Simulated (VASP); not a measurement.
# VF3 (R-3c) in VASP: single point with r2SCAN+U

Aim: the single point of VF3 with r2SCAN+U.

Program: VASP 6.6.1. These are calculated values, not measurements. Logs are shortened: lines on timing, memory, paths and dates and some standing lists are left out, and cuts for length are marked.

### Step 1. The cell of the first run

The structure is trigonal, space group R-3c (No. 167). The conventional cell has a = 5.165 Å, b = 5.165 Å, c = 13.429 Å, α = 90.00°, β = 90.00°, γ = 120.00°. V (site symmetry -3) has 6 F at 1.93 Å within 2.6 Å. F (site symmetry 2) has 2 V at 1.93 Å within 2.6 Å.

### Step 2. Single point, r2SCAN+U, collinear spin, ferromagnetic start

POSCAR

```
VF3
1.0
    2.5822833900      1.4908789100      4.4763542700
   -2.5822833900      1.4908789100      4.4763542700
    0.0000000000     -2.9817678200      4.4763542700
V F
2 6
Direct
    0.0000000000      0.0000000000      0.0000000000
    0.5000000000      0.5000000000      0.5000000000
    0.6501000000      0.8499000000      0.2500000000
    0.2500000000      0.6501000000      0.8499000000
    0.8499000000      0.2500000000      0.6501000000
    0.3499000000      0.1501000000      0.7500000000
    0.7500000000      0.3499000000      0.1501000000
    0.1501000000      0.7500000000      0.3499000000
```

INCAR.step1

```
SYSTEM = VF3
ALGO = Normal
EDIFF = 1E-4
ENCUT = 520
GGA = PE
ISMEAR = -5
ISPIN = 2
LASPH = .TRUE.
LCHARG = .FALSE.
LDAU = .TRUE.
LDAUJ = 0 0
LDAUL = 2 -1
LDAUTYPE = 2
LDAUU = 4.63 0
LMAXMIX = 4
LREAL = .FALSE.
LWAVE = .TRUE.
MAGMOM = 2 2 0 0 0 0 0 0
NBANDS = 48
NELM = 150
PREC = Accurate
SIGMA = 0.1
```

INCAR.step2

```
SYSTEM = VF3
ALGO = Normal
EDIFF = 1E-7
ENCUT = 520
ISIF = 2
ISMEAR = -5
ISPIN = 2
ISTART = 1
LASPH = .TRUE.
LCHARG = .FALSE.
LDAU = .TRUE.
LDAUJ = 0 0
LDAUL = 2 -1
LDAUPRINT = 1
LDAUTYPE = 2
LDAUU = 4.63 0
LMAXMIX = 4
LMIXTAU = .TRUE.
LORBIT = 11
LREAL = .FALSE.
LWAVE = .FALSE.
MAGMOM = 2 2 0 0 0 0 0 0
METAGGA = R2SCAN
NBANDS = 48
NELM = 150
PREC = Accurate
SIGMA = 0.1
```

KPOINTS

```
k-points
0
G
  5 5 5
  0 0 0
```

Potentials or basis: VASP PAW PBE potentials, release 64 (V_sv, F).

Launch:

```
> cat potpaw_PBE.64/V_sv/POTCAR potpaw_PBE.64/F/POTCAR > POTCAR
> cp INCAR.step1 INCAR
> mpirun -np 1 vasp_std > vasp.out
> cp INCAR.step2 INCAR
> mpirun -np 1 vasp_std > vasp.out
```

OUTCAR:

```text
SYSTEM = VF3
   EDIFF = 1E-7
   ENCUT = 520
   ISIF = 2
   ISMEAR = -5
   ISPIN = 2
   ISTART = 1
   LASPH = .TRUE.
   LORBIT = 11
   LREAL = .FALSE.
   METAGGA = R2SCAN
   NELM = 150
   PREC = Accurate

 ion  position               nearest neighbor table
   1  0.000  0.000  0.000-   3 1.93   6 1.93   4 1.93   7 1.93   5 1.93   8 1.93
   2  0.500  0.500  0.500-   3 1.93   6 1.93   5 1.93   8 1.93   7 1.93   4 1.93
   3  0.650  0.850  0.250-   1 1.93   2 1.93
   4  0.250  0.650  0.850-   1 1.93   2 1.93
   5  0.850  0.250  0.650-   2 1.93   1 1.93
   6  0.350  0.150  0.750-   1 1.93   2 1.93
   7  0.750  0.350  0.150-   1 1.93   2 1.93
   8  0.150  0.750  0.350-   2 1.93   1 1.93

  LATTYP: Found a trigonal (rhomboedric) cell.
 ALAT       =     5.3785365092
 COS(alpha) =     0.5389908372

  Lattice vectors:

 A1 = (   2.5822833900,   1.4908789100,   4.4763542700)
 A2 = (  -2.5822833900,   1.4908789100,   4.4763542700)
 A3 = (   0.0000000000,  -2.9817678200,   4.4763542700)

Analysis of symmetry for initial positions (statically):
=====================================================================
 Subroutine PRICEL returns:
 Original cell was already a primitive cell.

 Routine SETGRP: Setting up the symmetry group for a
 trigonal (rhombohedral) supercell.

 Subroutine GETGRP returns: Found 12 space group operations
 (whereof  6 operations were pure point group operations)
 out of a pool of 12 trial point group operations.

The static configuration has the point symmetry S_6 .
 The point group associated with its full space group is D_3d.

Analysis of symmetry for dynamics (positions and initial velocities):
=====================================================================
 Subroutine PRICEL returns:
 Original cell was already a primitive cell.

 Routine SETGRP: Setting up the symmetry group for a
 trigonal (rhombohedral) supercell.

 Subroutine GETGRP returns: Found 12 space group operations
 (whereof  6 operations were pure point group operations)
 out of a pool of 12 trial point group operations.

The dynamic configuration has the point symmetry S_6 .
 The point group associated with its full space group is D_3d.

Analysis of structural, dynamic, and magnetic symmetry:
=====================================================================
 Subroutine PRICEL returns:
 Original cell was already a primitive cell.

 Routine SETGRP: Setting up the symmetry group for a
 trigonal (rhombohedral) supercell.

 Subroutine GETGRP returns: Found 12 space group operations
 (whereof  6 operations were pure point group operations)
 out of a pool of 12 trial point group operations.

The overall configuration has the point symmetry S_6 .
 The point group associated with its full space group is D_3d.

 Subroutine INISYM returns: Found 12 space group operations
 (whereof  6 operations are pure point group operations),
 and found     1 'primitive' translations

----------------------------------------------------------------------------------------

                                     Primitive cell

  volume of cell :     103.4006

  direct lattice vectors                    reciprocal lattice vectors
     2.582283390  1.490878910  4.476354270     0.193627083  0.111790631  0.074465443
    -2.582283390  1.490878910  4.476354270    -0.193627083  0.111790631  0.074465443
     0.000000000 -2.981767820  4.476354270     0.000000000 -0.223581262  0.074465194

  length of vectors
     5.378536509  5.378536509  5.378539475     0.235655882  0.235655882  0.235655778

  position of ions in fractional coordinates (direct lattice)
     0.000000000  0.000000000  0.000000000
     0.500000000  0.500000000  0.500000000
     0.650100000  0.849900000  0.250000000
     0.250000000  0.650100000  0.849900000
     0.849900000  0.250000000  0.650100000
     0.349900000  0.150100000  0.750000000
     0.750000000  0.349900000  0.150100000
     0.150100000  0.750000000  0.349900000

  ion indices of the primitive-cell ions
   primitive index   ion index
[... 137 lines left out ...]

 occupancies and eigenvectors

  o =  0.0358  v =  0.0000  0.0000  0.0000  0.0000  0.0000 -0.7234  0.2400  0.0000 -0.5219 -0.3830      0.0000  0.0000  0.0000  0.0000  0.0000  0.0000  0.0000  0.0000  0.0000  0.0000
  o =  0.0358  v =  0.0000  0.0000  0.0000  0.0000  0.0000  0.3830 -0.5219 -0.0000 -0.2400 -0.7234      0.0000  0.0000  0.0000  0.0000  0.0000  0.0000  0.0000  0.0000  0.0000  0.0000
  o =  0.0453  v =  0.0000  0.0000  0.0000  0.0000  0.0000  0.0000 -0.0000  1.0000  0.0000 -0.0000      0.0000  0.0000  0.0000  0.0000  0.0000  0.0000  0.0000  0.0000  0.0000  0.0000
  o =  0.0602  v =  0.0000 -0.0000  1.0000  0.0000 -0.0000  0.0000  0.0000  0.0000  0.0000  0.0000      0.0000  0.0000  0.0000  0.0000  0.0000  0.0000  0.0000  0.0000  0.0000  0.0000
  o =  0.1550  v =  0.0000  0.0000  0.0000  0.0000  0.0000  0.2206  0.7087  0.0000  0.4095 -0.5304      0.0000  0.0000  0.0000  0.0000  0.0000  0.0000  0.0000  0.0000  0.0000  0.0000
  o =  0.1550  v =  0.0000  0.0000  0.0000  0.0000  0.0000 -0.5304 -0.4095 -0.0000  0.7087 -0.2206      0.0000  0.0000  0.0000  0.0000  0.0000  0.0000  0.0000  0.0000  0.0000  0.0000
  o =  0.1727  v = -0.2790 -0.6262 -0.0000 -0.3415  0.6430  0.0000  0.0000  0.0000  0.0000  0.0000      0.0000  0.0000  0.0000  0.0000  0.0000  0.0000  0.0000  0.0000  0.0000  0.0000
  o =  0.1727  v = -0.6430 -0.3415 -0.0000  0.6262 -0.2790  0.0000  0.0000  0.0000  0.0000  0.0000      0.0000  0.0000  0.0000  0.0000  0.0000  0.0000  0.0000  0.0000  0.0000  0.0000
  o =  0.9573  v = -0.6285  0.2833  0.0000 -0.6410 -0.3373  0.0000  0.0000  0.0000  0.0000  0.0000      0.0000  0.0000  0.0000  0.0000  0.0000  0.0000  0.0000  0.0000  0.0000  0.0000
  o =  0.9573  v =  0.3373 -0.6410 -0.0000 -0.2833 -0.6285  0.0000  0.0000  0.0000  0.0000  0.0000      0.0000  0.0000  0.0000  0.0000  0.0000  0.0000  0.0000  0.0000  0.0000  0.0000

atom =   2  type =  1  l = 2

 onsite density matrix

spin component  1

  0.5719  0.3094  0.0000  0.2412  0.0000
  0.3094  0.5581  0.0000  0.0000  0.2412
  0.0000  0.0000  0.0602 -0.0000  0.0000
  0.2412  0.0000 -0.0000  0.5581 -0.3094
  0.0000  0.2412  0.0000 -0.3094  0.5719

spin component  2

  0.0751 -0.0445 -0.0000 -0.0340 -0.0000
 -0.0445  0.1156  0.0000 -0.0000 -0.0340
 -0.0000  0.0000  0.0453  0.0000 -0.0000
 -0.0340 -0.0000  0.0000  0.1156  0.0445
 -0.0000 -0.0340 -0.0000  0.0445  0.0751

 occupancies and eigenvectors

  o =  0.0358  v =  0.0000  0.0000  0.0000  0.0000  0.0000 -0.7234 -0.2400 -0.0000 -0.5219  0.3830      0.0000  0.0000  0.0000  0.0000  0.0000  0.0000  0.0000  0.0000  0.0000  0.0000
  o =  0.0358  v =  0.0000  0.0000  0.0000  0.0000  0.0000  0.3830  0.5219  0.0000 -0.2400  0.7234      0.0000  0.0000  0.0000  0.0000  0.0000  0.0000  0.0000  0.0000  0.0000  0.0000
  o =  0.0453  v =  0.0000  0.0000  0.0000  0.0000  0.0000 -0.0000 -0.0000  1.0000 -0.0000 -0.0000      0.0000  0.0000  0.0000  0.0000  0.0000  0.0000  0.0000  0.0000  0.0000  0.0000
  o =  0.0602  v = -0.0000 -0.0000  1.0000 -0.0000 -0.0000  0.0000  0.0000  0.0000  0.0000  0.0000      0.0000  0.0000  0.0000  0.0000  0.0000  0.0000  0.0000  0.0000  0.0000  0.0000
  o =  0.1550  v =  0.0000  0.0000  0.0000  0.0000  0.0000  0.2206 -0.7087 -0.0000  0.4095  0.5304      0.0000  0.0000  0.0000  0.0000  0.0000  0.0000  0.0000  0.0000  0.0000  0.0000
  o =  0.1550  v =  0.0000  0.0000  0.0000  0.0000  0.0000 -0.5304  0.4095  0.0000  0.7087  0.2206      0.0000  0.0000  0.0000  0.0000  0.0000  0.0000  0.0000  0.0000  0.0000  0.0000
  o =  0.1727  v = -0.2790  0.6262  0.0000 -0.3415 -0.6430  0.0000  0.0000  0.0000  0.0000  0.0000      0.0000  0.0000  0.0000  0.0000  0.0000  0.0000  0.0000  0.0000  0.0000  0.0000
  o =  0.1727  v = -0.6430  0.3415  0.0000  0.6262  0.2790  0.0000  0.0000  0.0000  0.0000  0.0000      0.0000  0.0000  0.0000  0.0000  0.0000  0.0000  0.0000  0.0000  0.0000  0.0000
  o =  0.9573  v = -0.6285 -0.2833 -0.0000 -0.6410  0.3373  0.0000  0.0000  0.0000  0.0000  0.0000      0.0000  0.0000  0.0000  0.0000  0.0000  0.0000  0.0000  0.0000  0.0000  0.0000
  o =  0.9573  v =  0.3373  0.6410  0.0000 -0.2833  0.6285  0.0000  0.0000  0.0000  0.0000  0.0000      0.0000  0.0000  0.0000  0.0000  0.0000  0.0000  0.0000  0.0000  0.0000  0.0000

 number of electron      67.9999983 magnetization       3.9999995

 Free energy of the ion-electron system (eV)
  ---------------------------------------------------
  ext. energy  EPLUGINS =         0.00000000
  ---------------------------------------------------
  free energy    TOTEN  =       -68.83475586 eV

  energy without entropy =      -68.83475586  energy(sigma->0) =      -68.83475586

 E-fermi :   0.0722     XC(G=0): -10.0166

 val. band max:        0.0249896978   @ k =   0.0000   0.0000   0.0000
 cond. band min:       3.4027725118   @ k =   0.0000   0.0000   0.0000
 fundamental gap:      3.3777828140
 Fermi energy:         0.0722313773

 spin component 1

 k-point     1 :       0.0000    0.0000    0.0000
  band No.  band energies     occupation
      1     -66.9272      1.00000
      2     -66.9228      1.00000
      3     -39.8256      1.00000
      4     -39.7646      1.00000
      5     -39.7062      1.00000
      6     -39.7062      1.00000
[... 920 lines left out ...]
     45      12.5630      0.00000
     46      13.7048      0.00000
 Fermi energy:         0.0722313773

 spin component 2

 k-point     1 :       0.0000    0.0000    0.0000
  band No.  band energies     occupation
      1     -64.6234      1.00000
      2     -64.6181      1.00000
      3     -38.0178      1.00000
      4     -37.9394      1.00000
      5     -37.0923      1.00000
      6     -37.0923      1.00000
[... 920 lines left out ...]
     45      12.8850      0.00000
     46      14.0570      0.00000
 [bands above 46 left out]

------------------------ aborting loop because EDIFF is reached ----------------------------------------

  FORCE on cell =-STRESS in cart. coord.  units (eV):
  Direction    XX          YY          ZZ          XY          YZ          ZX
  --------------------------------------------------------------------------------------
  -------------------------------------------------------------------------------------
  Total        4.7948311      4.7948326      4.5423742     -0.0000000     -0.0000034      0.0000000
  in kB       74.2952340     74.2952573     70.3834493     -0.0000000     -0.0000524      0.0000000
  external PRESSURE =      72.9913135 kB  Pullay stress =       0.0000000 kB

 VOLUME and BASIS-vectors are now :
 -----------------------------------------------------------------------------
  energy-cutoff  :      520.00
  volume of cell :      103.40
      direct lattice vectors                 reciprocal lattice vectors
     2.582283390  1.490878910  4.476354270     0.193627083  0.111790631  0.074465443
    -2.582283390  1.490878910  4.476354270    -0.193627083  0.111790631  0.074465443
     0.000000000 -2.981767820  4.476354270     0.000000000 -0.223581262  0.074465194

 POSITION                                       TOTAL-FORCE (eV/Angst)
 -----------------------------------------------------------------------------------
      0.00000      0.00000      0.00000         0.000000     -0.000000      0.000000
      0.00000     -0.00001      6.71453         0.000000      0.000000      0.000000
     -0.51594      1.49088      7.83362        -0.361423      0.000000     -0.000000
     -1.03317     -1.19226      7.83362         0.180712     -0.313002      0.000000
      1.54911     -0.29863      7.83362         0.180712      0.313002      0.000000
      0.51594     -1.49089      5.59544         0.361423      0.000000      0.000000
      1.03317      1.19225      5.59544        -0.180712      0.313002      0.000000
     -1.54911      0.29862      5.59544        -0.180712     -0.313002      0.000000
 -----------------------------------------------------------------------------------
    total drift:                               -0.000000      0.000000      0.000000

  FREE ENERGIE OF THE ION-ELECTRON SYSTEM (eV)
  ---------------------------------------------------
  free  energy   TOTEN  =       -68.8347558632 eV

  energy  without entropy=      -68.8347558632  energy(sigma->0) =      -68.83475586

 total charge

# of ion       s       p       d       tot
------------------------------------------
    1        2.198   6.222   2.722  11.141
    2        2.198   6.222   2.722  11.141
    3        1.740   4.435   0.000   6.176
    4        1.740   4.435   0.000   6.176
    5        1.740   4.435   0.000   6.176
    6        1.740   4.435   0.000   6.176
    7        1.740   4.435   0.000   6.176
    8        1.740   4.435   0.000   6.176
--------------------------------------------------
tot         14.838  39.054   5.443  59.336

 magnetization (x)

# of ion       s       p       d       tot
------------------------------------------
    1        0.012   0.012   1.889   1.914
    2        0.012   0.012   1.889   1.914
    3        0.000   0.007   0.000   0.007
    4        0.000   0.007   0.000   0.007
    5        0.000   0.007   0.000   0.007
    6        0.000   0.007   0.000   0.007
    7        0.000   0.007   0.000   0.007
    8        0.000   0.007   0.000   0.007
--------------------------------------------------
tot          0.025   0.067   3.779   3.871
```

Wall time 21 min (1 thread of Intel Xeon 8259CL, shared host); peak memory 0.4 GiB.

What came out:

```
Free energy                                           : -68.8348 eV
Pressure                                              : 7.3 GPa
Largest force                                         : 0.361 eV/Å
Band gap on the k mesh                                : 3.38 eV
Net moment                                            : 4.00 μB per cell
Site moments                                          : V +1.91; F +0.01 μB
Valence electrons inside the program's atomic spheres : V 11.14; F 6.18
```

Forces on the atoms (eV/Å):
```
V    0.000  0.000  0.000
V    0.000  0.000  0.000
F   -0.361  0.000  0.000
F    0.181 -0.313  0.000
F    0.181  0.313  0.000
F    0.361  0.000  0.000
F   -0.181  0.313  0.000
F   -0.181 -0.313  0.000
```

Eigenvalues of the final occupation matrices:
| site | spin | trace | eigenvalues |
| --- | --- | --- | --- |
| site 1 d | 1 | 2.32 | 0.06 0.17 0.17 0.96 0.96 |
| site 1 d | 2 | 0.43 | 0.04 0.04 0.05 0.15 0.15 |
| site 2 d | 1 | 2.32 | 0.06 0.17 0.17 0.96 0.96 |
| site 2 d | 2 | 0.43 | 0.04 0.04 0.05 0.15 0.15 |

Caveat: the cell stands under pressure; the PAW data sets were made with another functional, which shifts forces and pressure a little; an odd mesh through Γ misses points on the zone boundary, where band edges can lie. The state reached can hang on the start; a lower one may exist.
